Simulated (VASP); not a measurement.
# Gap, carriers and strain in CdCl2, part 7 of 11

Wanted: where the band edges of CdCl2 lie, how heavy the carriers are and how strain moves the gap. The start is a computed cell from the Materials Project.

VASP 6.6.1, plane waves and PAW; the level of theory is named at each step.

So far, least gap on mesh and path (eV): step 3 (bands on a dense mesh, LDA) 3.40; step 5 (bands with spin-orbit coupling, LDA, spin-orbit coupling) 3.40; step 8 (bands on the mesh of the strain series, LDA) 3.40; step 10 (bands of the strained cell, strain hydrostatic -0.5 %, LDA) 3.42.

## Step 12: Bands of the strained cell, strain hydrostatic 0.5 %

Level of this step: LDA; plane waves and PAW (Cd, Cl) (VASP).

INCAR

```
SYSTEM = CdCl2
PREC = Accurate
ENCUT = 400
EDIFF = 1E-06
NELM = 100
ISMEAR = 0
SIGMA = 0.02
LREAL = .FALSE.
ALGO = Normal
GGA = CA
NBANDS = 26
LORBIT = 11
LWAVE = .FALSE.
LCHARG = .FALSE.
KPAR = 4
ISIF = 2
```

POSCAR

```
CdCl2
1.0
    3.8769060900      0.0000000000      0.0000000000
    1.9257609000      3.3651168750      0.0000000000
    0.6478973700      0.4734514800      6.1962802650
Cd Cl
1 2
Direct
    0.5000000000      0.5000000000      0.0000000000
    0.8120945180      0.8024340655      0.2212300495
    0.1879054820      0.1975659345      0.7787699505
```

KPOINTS

```
Automatic mesh
0
Gamma
8 8 6
0 0 0
```

KPOINTS_OPT

```
Line mode
16
Line-mode
Reciprocal
  0.00000000   0.00000000   0.50000000 X
  0.00000000   0.00000000   0.00000000 GAMMA

  0.00000000   0.00000000   0.00000000 GAMMA
  0.50000000   0.00000000   0.00000000 Y

  0.50000000   0.00000000   0.50000000 L
  0.00000000   0.00000000   0.00000000 GAMMA

  0.00000000   0.00000000   0.00000000 GAMMA
  0.00000000   0.50000000   0.00000000 Z

  0.00000000   0.50000000   0.50000000 N
  0.00000000   0.00000000   0.00000000 GAMMA

  0.00000000   0.00000000   0.00000000 GAMMA
  0.50000000   0.50000000   0.00000000 M

  0.50000000   0.50000000   0.50000000 R
  0.00000000   0.00000000   0.00000000 GAMMA
```

The projector-augmented-wave data sets are Cd and Cl (LDA family, release 64).

Run with:

```sh
> mpirun -np 4 vasp_std
```

The program printed:

```text
[... set-up lines as in an earlier step ...]
 entering main loop
       N       E                     dE             d eps       ncg     rms          rms(c)
DAV:   1     0.155291414614E+03    0.15529E+03   -0.10418E+04 10200   0.726E+02
DAV:   2    -0.803799180369E+00   -0.15610E+03   -0.14907E+03 12392   0.214E+02
DAV:   3    -0.970463829320E+01   -0.89008E+01   -0.88604E+01 12548   0.524E+01
DAV:   4    -0.978268720112E+01   -0.78049E-01   -0.78027E-01 12612   0.501E+00
[...]
DAV:  11    -0.918150212482E+01    0.25959E-05   -0.10890E-04 12520   0.965E-02    0.291E-02
DAV:  12    -0.918150277053E+01   -0.64571E-06   -0.12988E-05 12096   0.242E-02    0.750E-03
DAV:  13    -0.918150302905E+01   -0.25851E-06   -0.17140E-06 12004   0.120E-02
   1 F= -.91815030E+01 E0= -.91815030E+01  d E =-.411871E-18
 Start KPOINTS_OPT (optional k-point list driver)
k-point batch [1-112\112]
       N       E                     dE             ncg
DAV:   1     0.484546099985E+04   -0.37015E+05     5848
DAV:   2    -0.128144713485E+05   -0.17660E+05     6994
DAV:   3    -0.138490389854E+05   -0.10346E+04     7058
DAV:   4    -0.138585809357E+05   -0.95420E+01     7234
DAV:   5    -0.138587261465E+05   -0.14521E+00     7206
DAV:   6    -0.138587291521E+05   -0.30055E-02     7248
DAV:   7    -0.138587292223E+05   -0.70225E-04     7162
DAV:   8    -0.138587292238E+05   -0.15055E-05     5470
DAV:   9    -0.138587292240E+05   -0.22569E-06     4518
```

Run time: 38 s. Hardware: 4 MPI ranks of Intel Xeon 6975P-C (Granite Rapids), shared host; peak memory 1.8 GiB; 2.5 min of CPU time.

From OUTCAR (step 12):

```text
  Total       -1.2489898     -1.2840654     -0.5393444      0.0269316     -0.0016987      0.0021152
  in kB      -24.7544334    -25.4496160    -10.6895703      0.5337728     -0.0336684      0.0419218
  external PRESSURE =     -20.2978732 kB  Pullay stress =       0.0000000 kB

 POSITION                                       TOTAL-FORCE (eV/Angst)
 -----------------------------------------------------------------------------------
      2.90133      1.68256      0.00000        -0.000000     -0.000000      0.000000
      4.83704      2.80503      1.37080        -0.001813      0.000787      0.000704
      1.61352      1.03354      4.82548         0.001813     -0.000787     -0.000704
 -----------------------------------------------------------------------------------
    total drift:                                0.000000      0.000000      0.000000

  FREE ENERGIE OF THE ION-ELECTRON SYSTEM (eV)
  ---------------------------------------------------
  free  energy   TOTEN  =        -9.1815030290 eV

  energy  without entropy=       -9.1815030290  energy(sigma->0) =       -9.18150303

[... 2 parts as in an earlier step ...]

[... 1 further part left out ...]
[key lines of the parts left out:]
E-fermi :  -1.0104
```

The run ends at a pressure of -2.03 GPa, with forces up to 0.0021 eV/Å.

## Step 13: Strained cell, atoms relaxed, strain along x -0.5 %

INCAR: that of step 12 with these lines changed.

```diff
@@ -10,3 +10,3 @@
 GGA = CA
-NBANDS = 26
+NBANDS = 19
 LORBIT = 11
@@ -15,2 +15,5 @@
 KPAR = 4
+IBRION = 2
+NSW = 30
 ISIF = 2
+EDIFFG = -0.003
```

POSCAR

```
CdCl2
1.0
    3.8383299100      0.0000000000      0.0000000000
    1.9065991000      3.3483750000      0.0000000000
    0.6414506300      0.4710960000      6.1654530000
Cd Cl
1 2
Direct
    0.5000000000      0.5000000000      0.0000000000
    0.8119801272      0.8019492621      0.2241240807
    0.1880198728      0.1980507379      0.7758759193
```

KPOINTS is that of step 12.

Run with:

```sh
> mpirun -np 4 vasp_std
```

The program printed:

```text
[... set-up lines as in an earlier step ...]
 entering main loop
       N       E                     dE             d eps       ncg     rms          rms(c)
DAV:   1     0.157674554157E+03    0.15767E+03   -0.11050E+04  7488   0.999E+02
DAV:   2    -0.199448677984E+00   -0.15787E+03   -0.15335E+03  9072   0.268E+02
DAV:   3    -0.969019312655E+01   -0.94907E+01   -0.94606E+01  8709   0.674E+01
DAV:   4    -0.978994757349E+01   -0.99754E-01   -0.99720E-01  9755   0.726E+00
[...]
DAV:  11    -0.919798612442E+01    0.15388E-04   -0.11542E-04  8292   0.138E-01    0.240E-02
DAV:  12    -0.919799057043E+01   -0.44460E-05   -0.16279E-05  8098   0.309E-02    0.545E-03
DAV:  13    -0.919799055736E+01    0.13070E-07   -0.13331E-06  5861   0.155E-02
   1 F= -.91979906E+01 E0= -.91979906E+01  d E =-.919799E+01
[...]
N       E                     dE             d eps       ncg     rms          rms(c)
DAV:   1    -0.919804380926E+01   -0.53239E-04   -0.82767E-03  7502   0.430E-01    0.501E-02
DAV:   2    -0.919807148325E+01   -0.27674E-04   -0.30753E-04  9057   0.106E-01    0.162E-02
DAV:   3    -0.919807056488E+01    0.91837E-06   -0.26083E-06  9269   0.116E-02
   2 F= -.91980706E+01 E0= -.91980706E+01  d E =-.800075E-04
 trial-energy change:   -0.000080  1 .order   -0.000080   -0.000094   -0.000065
 step:   3.2545(harm=  3.2545)  dis= 0.00485  next Energy=    -9.198143 (dE=-0.153E-03)
[...]
N       E                     dE             d eps       ncg     rms          rms(c)
DAV:   1    -0.919801810224E+01    0.53381E-04   -0.41633E-02  7478   0.962E-01    0.110E-01
DAV:   2    -0.919815492468E+01   -0.13682E-03   -0.15314E-03  9069   0.236E-01    0.361E-02
DAV:   3    -0.919815070782E+01    0.42169E-05   -0.12988E-05  9545   0.258E-02    0.241E-02
DAV:   4    -0.919814926987E+01    0.14380E-05   -0.14519E-05  8282   0.207E-02    0.644E-03
DAV:   5    -0.919814923998E+01    0.29888E-07   -0.23043E-06  7603   0.890E-03
   3 F= -.91981492E+01 E0= -.91981492E+01  d E =-.158683E-03
[...]
reached required accuracy - stopping structural energy minimisation
```

Wall time 34 s (4 MPI ranks); peak memory 1.1 GiB.

OUTCAR, selected parts (step 13):

```text
  Total       -0.9750420     -1.0880726     -0.5364605      0.0257524     -0.0011756      0.0028262
  in kB      -19.7148074    -22.0002223    -10.8469332      0.5206987     -0.0237706      0.0571433
  external PRESSURE =     -17.5206543 kB  Pullay stress =       0.0000000 kB

 POSITION                                       TOTAL-FORCE (eV/Angst)
 -----------------------------------------------------------------------------------
      2.87246      1.67419      0.00000         0.000000      0.000000      0.000000
      4.78912      2.79146      1.38667        -0.001139      0.002585      0.000595
      1.59726      1.02801      4.77878         0.001139     -0.002585     -0.000595
 -----------------------------------------------------------------------------------
    total drift:                                0.000000      0.000000      0.000000

  FREE ENERGIE OF THE ION-ELECTRON SYSTEM (eV)
  ---------------------------------------------------
  free  energy   TOTEN  =        -9.1981492400 eV

  energy  without entropy=       -9.1981492400  energy(sigma->0) =       -9.19814924

[... 2 parts as in an earlier step ...]

[... 2 further parts left out ...]
[key lines of the parts left out:]
E-fermi :  -0.8269
```

Hardly anything moved in the relaxation; the energy changed by under 0.2 meV an atom.

## Step 14: Bands of the strained cell, strain along x -0.5 %

INCAR: that of step 13 with these lines changed.

```diff
@@ -10,3 +10,3 @@
 GGA = CA
-NBANDS = 19
+NBANDS = 26
 LORBIT = 11
@@ -15,5 +15,2 @@
 KPAR = 4
-IBRION = 2
-NSW = 30
 ISIF = 2
-EDIFFG = -0.003
```

POSCAR

```
CdCl2
1.0
    3.8383299100      0.0000000000      0.0000000000
    1.9065991000      3.3483750000      0.0000000000
    0.6414506300      0.4710960000      6.1654530000
Cd Cl
1 2
Direct
    0.5000000000      0.5000000000      0.0000000000
    0.8117312229      0.8020330021      0.2249102327
    0.1882687771      0.1979669979      0.7750897673
```

KPOINTS is that of step 13.

KPOINTS_OPT is that of step 12.

Run with:

```sh
> mpirun -np 4 vasp_std
```

The program printed:

```text
[... set-up lines as in an earlier step ...]
 entering main loop
       N       E                     dE             d eps       ncg     rms          rms(c)
DAV:   1     0.155056452194E+03    0.15506E+03   -0.10509E+04 10240   0.729E+02
DAV:   2    -0.868373687373E+00   -0.15592E+03   -0.14850E+03 12294   0.213E+02
DAV:   3    -0.971383353839E+01   -0.88455E+01   -0.88060E+01 12564   0.524E+01
DAV:   4    -0.979182185504E+01   -0.77988E-01   -0.77966E-01 12706   0.499E+00
[...]
DAV:  11    -0.919814868529E+01    0.46294E-05   -0.11196E-04 12518   0.997E-02    0.293E-02
DAV:  12    -0.919814896770E+01   -0.28241E-06   -0.13077E-05 12082   0.244E-02    0.808E-03
DAV:  13    -0.919814915314E+01   -0.18544E-06   -0.16800E-06 11628   0.120E-02
   1 F= -.91981492E+01 E0= -.91981492E+01  d E =-.101306E-13
 Start KPOINTS_OPT (optional k-point list driver)
k-point batch [1-112\112]
       N       E                     dE             ncg
DAV:   1     0.538966677935E+04   -0.36548E+05     5856
DAV:   2    -0.122694598545E+05   -0.17659E+05     6968
DAV:   3    -0.133038253419E+05   -0.10344E+04     7084
DAV:   4    -0.133131504248E+05   -0.93251E+01     7222
DAV:   5    -0.133132898731E+05   -0.13945E+00     7170
DAV:   6    -0.133132927090E+05   -0.28359E-02     7252
DAV:   7    -0.133132927744E+05   -0.65444E-04     7184
DAV:   8    -0.133132927758E+05   -0.13736E-05     5350
DAV:   9    -0.133132927760E+05   -0.20404E-06     4528
```

Wall time 34 s (4 MPI ranks); peak memory 1.8 GiB; 2.2 min of CPU time.

Parts of OUTCAR (step 14):

```text
  Total       -0.9667052     -1.0799995     -0.5325199      0.0257212     -0.0011078      0.0027991
  in kB      -19.5462418    -21.8369885    -10.7672558      0.5200693     -0.0223983      0.0565966
  external PRESSURE =     -17.3834954 kB  Pullay stress =       0.0000000 kB

 POSITION                                       TOTAL-FORCE (eV/Angst)
 -----------------------------------------------------------------------------------
      2.87246      1.67419      0.00000        -0.000000      0.000000      0.000000
      4.78912      2.79146      1.38667        -0.001162      0.002626      0.001073
      1.59726      1.02801      4.77878         0.001162     -0.002626     -0.001073
 -----------------------------------------------------------------------------------
    total drift:                                0.000000      0.000000      0.000000

  FREE ENERGIE OF THE ION-ELECTRON SYSTEM (eV)
  ---------------------------------------------------
  free  energy   TOTEN  =        -9.1981491531 eV

  energy  without entropy=       -9.1981491531  energy(sigma->0) =       -9.19814915

[... 2 parts as in an earlier step ...]

[... 1 further part left out ...]
[key lines of the parts left out:]
E-fermi :  -0.8875
```

The run ends at a pressure of -1.74 GPa, with forces up to 0.0031 eV/Å.

## Step 15: Strained cell, atoms relaxed, strain along x 0.5 %

INCAR: that of step 14 with these lines changed.

```diff
@@ -10,3 +10,3 @@
 GGA = CA
-NBANDS = 26
+NBANDS = 19
 LORBIT = 11
@@ -15,2 +15,5 @@
 KPAR = 4
+IBRION = 2
+NSW = 30
 ISIF = 2
+EDIFFG = -0.003
```

POSCAR

```
CdCl2
1.0
    3.8769060900      0.0000000000      0.0000000000
    1.9257609000      3.3483750000      0.0000000000
    0.6478973700      0.4710960000      6.1654530000
Cd Cl
1 2
Direct
    0.5000000000      0.5000000000      0.0000000000
    0.8119801272      0.8019492621      0.2241240807
    0.1880198728      0.1980507379      0.7758759193
```

KPOINTS is that of step 14.

Run with:

```sh
> mpirun -np 4 vasp_std
```

The program printed:

```text
[... set-up lines as in an earlier step ...]
 entering main loop
       N       E                     dE             d eps       ncg     rms          rms(c)
DAV:   1     0.157362189211E+03    0.15736E+03   -0.10956E+04  7448   0.995E+02
DAV:   2    -0.220518357333E+00   -0.15758E+03   -0.15309E+03  9035   0.267E+02
DAV:   3    -0.968768563525E+01   -0.94672E+01   -0.94375E+01  8711   0.673E+01
DAV:   4    -0.978871131154E+01   -0.10103E+00   -0.10099E+00  9759   0.728E+00
[...]
DAV:  11    -0.918862742582E+01    0.14621E-04   -0.11111E-04  8303   0.132E-01    0.237E-02
DAV:  12    -0.918863208445E+01   -0.46586E-05   -0.16400E-05  8088   0.312E-02    0.511E-03
DAV:  13    -0.918863207319E+01    0.11255E-07   -0.13067E-06  5729   0.152E-02
   1 F= -.91886321E+01 E0= -.91886321E+01  d E =-.918863E+01
[...]
N       E                     dE             d eps       ncg     rms          rms(c)
DAV:   1    -0.918869400823E+01   -0.61924E-04   -0.94053E-03  7490   0.455E-01    0.521E-02
DAV:   2    -0.918872541151E+01   -0.31403E-04   -0.34868E-04  9060   0.112E-01    0.169E-02
DAV:   3    -0.918872442507E+01    0.98645E-06   -0.29531E-06  9464   0.122E-02
   2 F= -.91887244E+01 E0= -.91887244E+01  d E =-.923519E-04
 trial-energy change:   -0.000092  1 .order   -0.000091   -0.000106   -0.000076
 step:   3.4784(harm=  3.4784)  dis= 0.00555  next Energy=    -9.188817 (dE=-0.185E-03)
[...]
N       E                     dE             d eps       ncg     rms          rms(c)
DAV:   1    -0.918864039692E+01    0.85015E-04   -0.56997E-02  7460   0.112E+00    0.130E-01
DAV:   2    -0.918882805701E+01   -0.18766E-03   -0.21010E-03  9093   0.276E-01    0.418E-02
DAV:   3    -0.918882233228E+01    0.57247E-05   -0.17676E-05  9474   0.300E-02    0.281E-02
DAV:   4    -0.918882033381E+01    0.19985E-05   -0.20965E-05  8320   0.246E-02    0.742E-03
DAV:   5    -0.918882027315E+01    0.60658E-07   -0.33243E-06  7823   0.106E-02
   3 F= -.91888203E+01 E0= -.91888203E+01  d E =-.188200E-03
[...]
reached required accuracy - stopping structural energy minimisation
```

Elapsed: 32 s, on 4 MPI ranks; peak memory 1.1 GiB; 2.1 min of CPU time.

OUTCAR, selected parts (step 15):

```text
  Total       -1.2117180     -1.1688612     -0.5445053      0.0263769     -0.0042809      0.0024628
  in kB      -24.2564803    -23.3985620    -10.9000459      0.5280187     -0.0856963      0.0493010
  external PRESSURE =     -19.5183627 kB  Pullay stress =       0.0000000 kB

 POSITION                                       TOTAL-FORCE (eV/Angst)
 -----------------------------------------------------------------------------------
      2.90133      1.67419      0.00000        -0.000000      0.000000      0.000000
      4.83714      2.79104      1.37628        -0.001536      0.000527      0.000309
      1.61343      1.02843      4.78918         0.001536     -0.000527     -0.000309
 -----------------------------------------------------------------------------------
    total drift:                                0.000000      0.000000     -0.000000

  FREE ENERGIE OF THE ION-ELECTRON SYSTEM (eV)
  ---------------------------------------------------
  free  energy   TOTEN  =        -9.1888202732 eV

  energy  without entropy=       -9.1888202732  energy(sigma->0) =       -9.18882027

[... 2 parts as in an earlier step ...]

[... 2 further parts left out ...]
[key lines of the parts left out:]
E-fermi :  -0.9103
```

Relaxation path:

```
step  energy less that of the first step (eV)  largest force (eV/Å)
   1                                   0.0000                0.0332
   2                                  -0.0001                0.0236
   3                                  -0.0002                0.0017
```

Final coordinates:

```cif
data_structure
_symmetry_space_group_name_H-M 'P 1'
_symmetry_Int_Tables_number 1
_cell_length_a 3.8769
_cell_length_b 3.8627
_cell_length_c 6.2173
_cell_angle_alpha 83.244
_cell_angle_beta 84.018
_cell_angle_gamma 60.095
_cell_volume 80.04
loop_
_atom_site_label
_atom_site_type_symbol
_atom_site_fract_x
_atom_site_fract_y
_atom_site_fract_z
_atom_site_occupancy
Cd1 Cd 0.50000 0.50000 0.00000 1
Cl2 Cl 0.81193 0.80214 0.22322 1
Cl3 Cl 0.18807 0.19786 0.77678 1
```

First to last step the energy falls by 0.000 eV; the largest move, 0.006 Å, is that of Cl3 and 1 other atom alike.

(Part 7 of 11 ends here.)

[Lines on the potential files, build, host, timing and source positions are cut from VASP's logs without a mark.]

[Logs are printed without paths, hosts, clocks, repeated set-up lines and the standing remarks that a program may print on its own settings, such as how far it seeks lower states.]

[Hosts, paths, dates, database ids (printed as entryN), source tags and the programs' standing remarks are cut or masked in the printed files.]

[In band tables of VASP the shares of atoms and orbitals are scaled to a sum of 1 inside the atoms' spheres.]
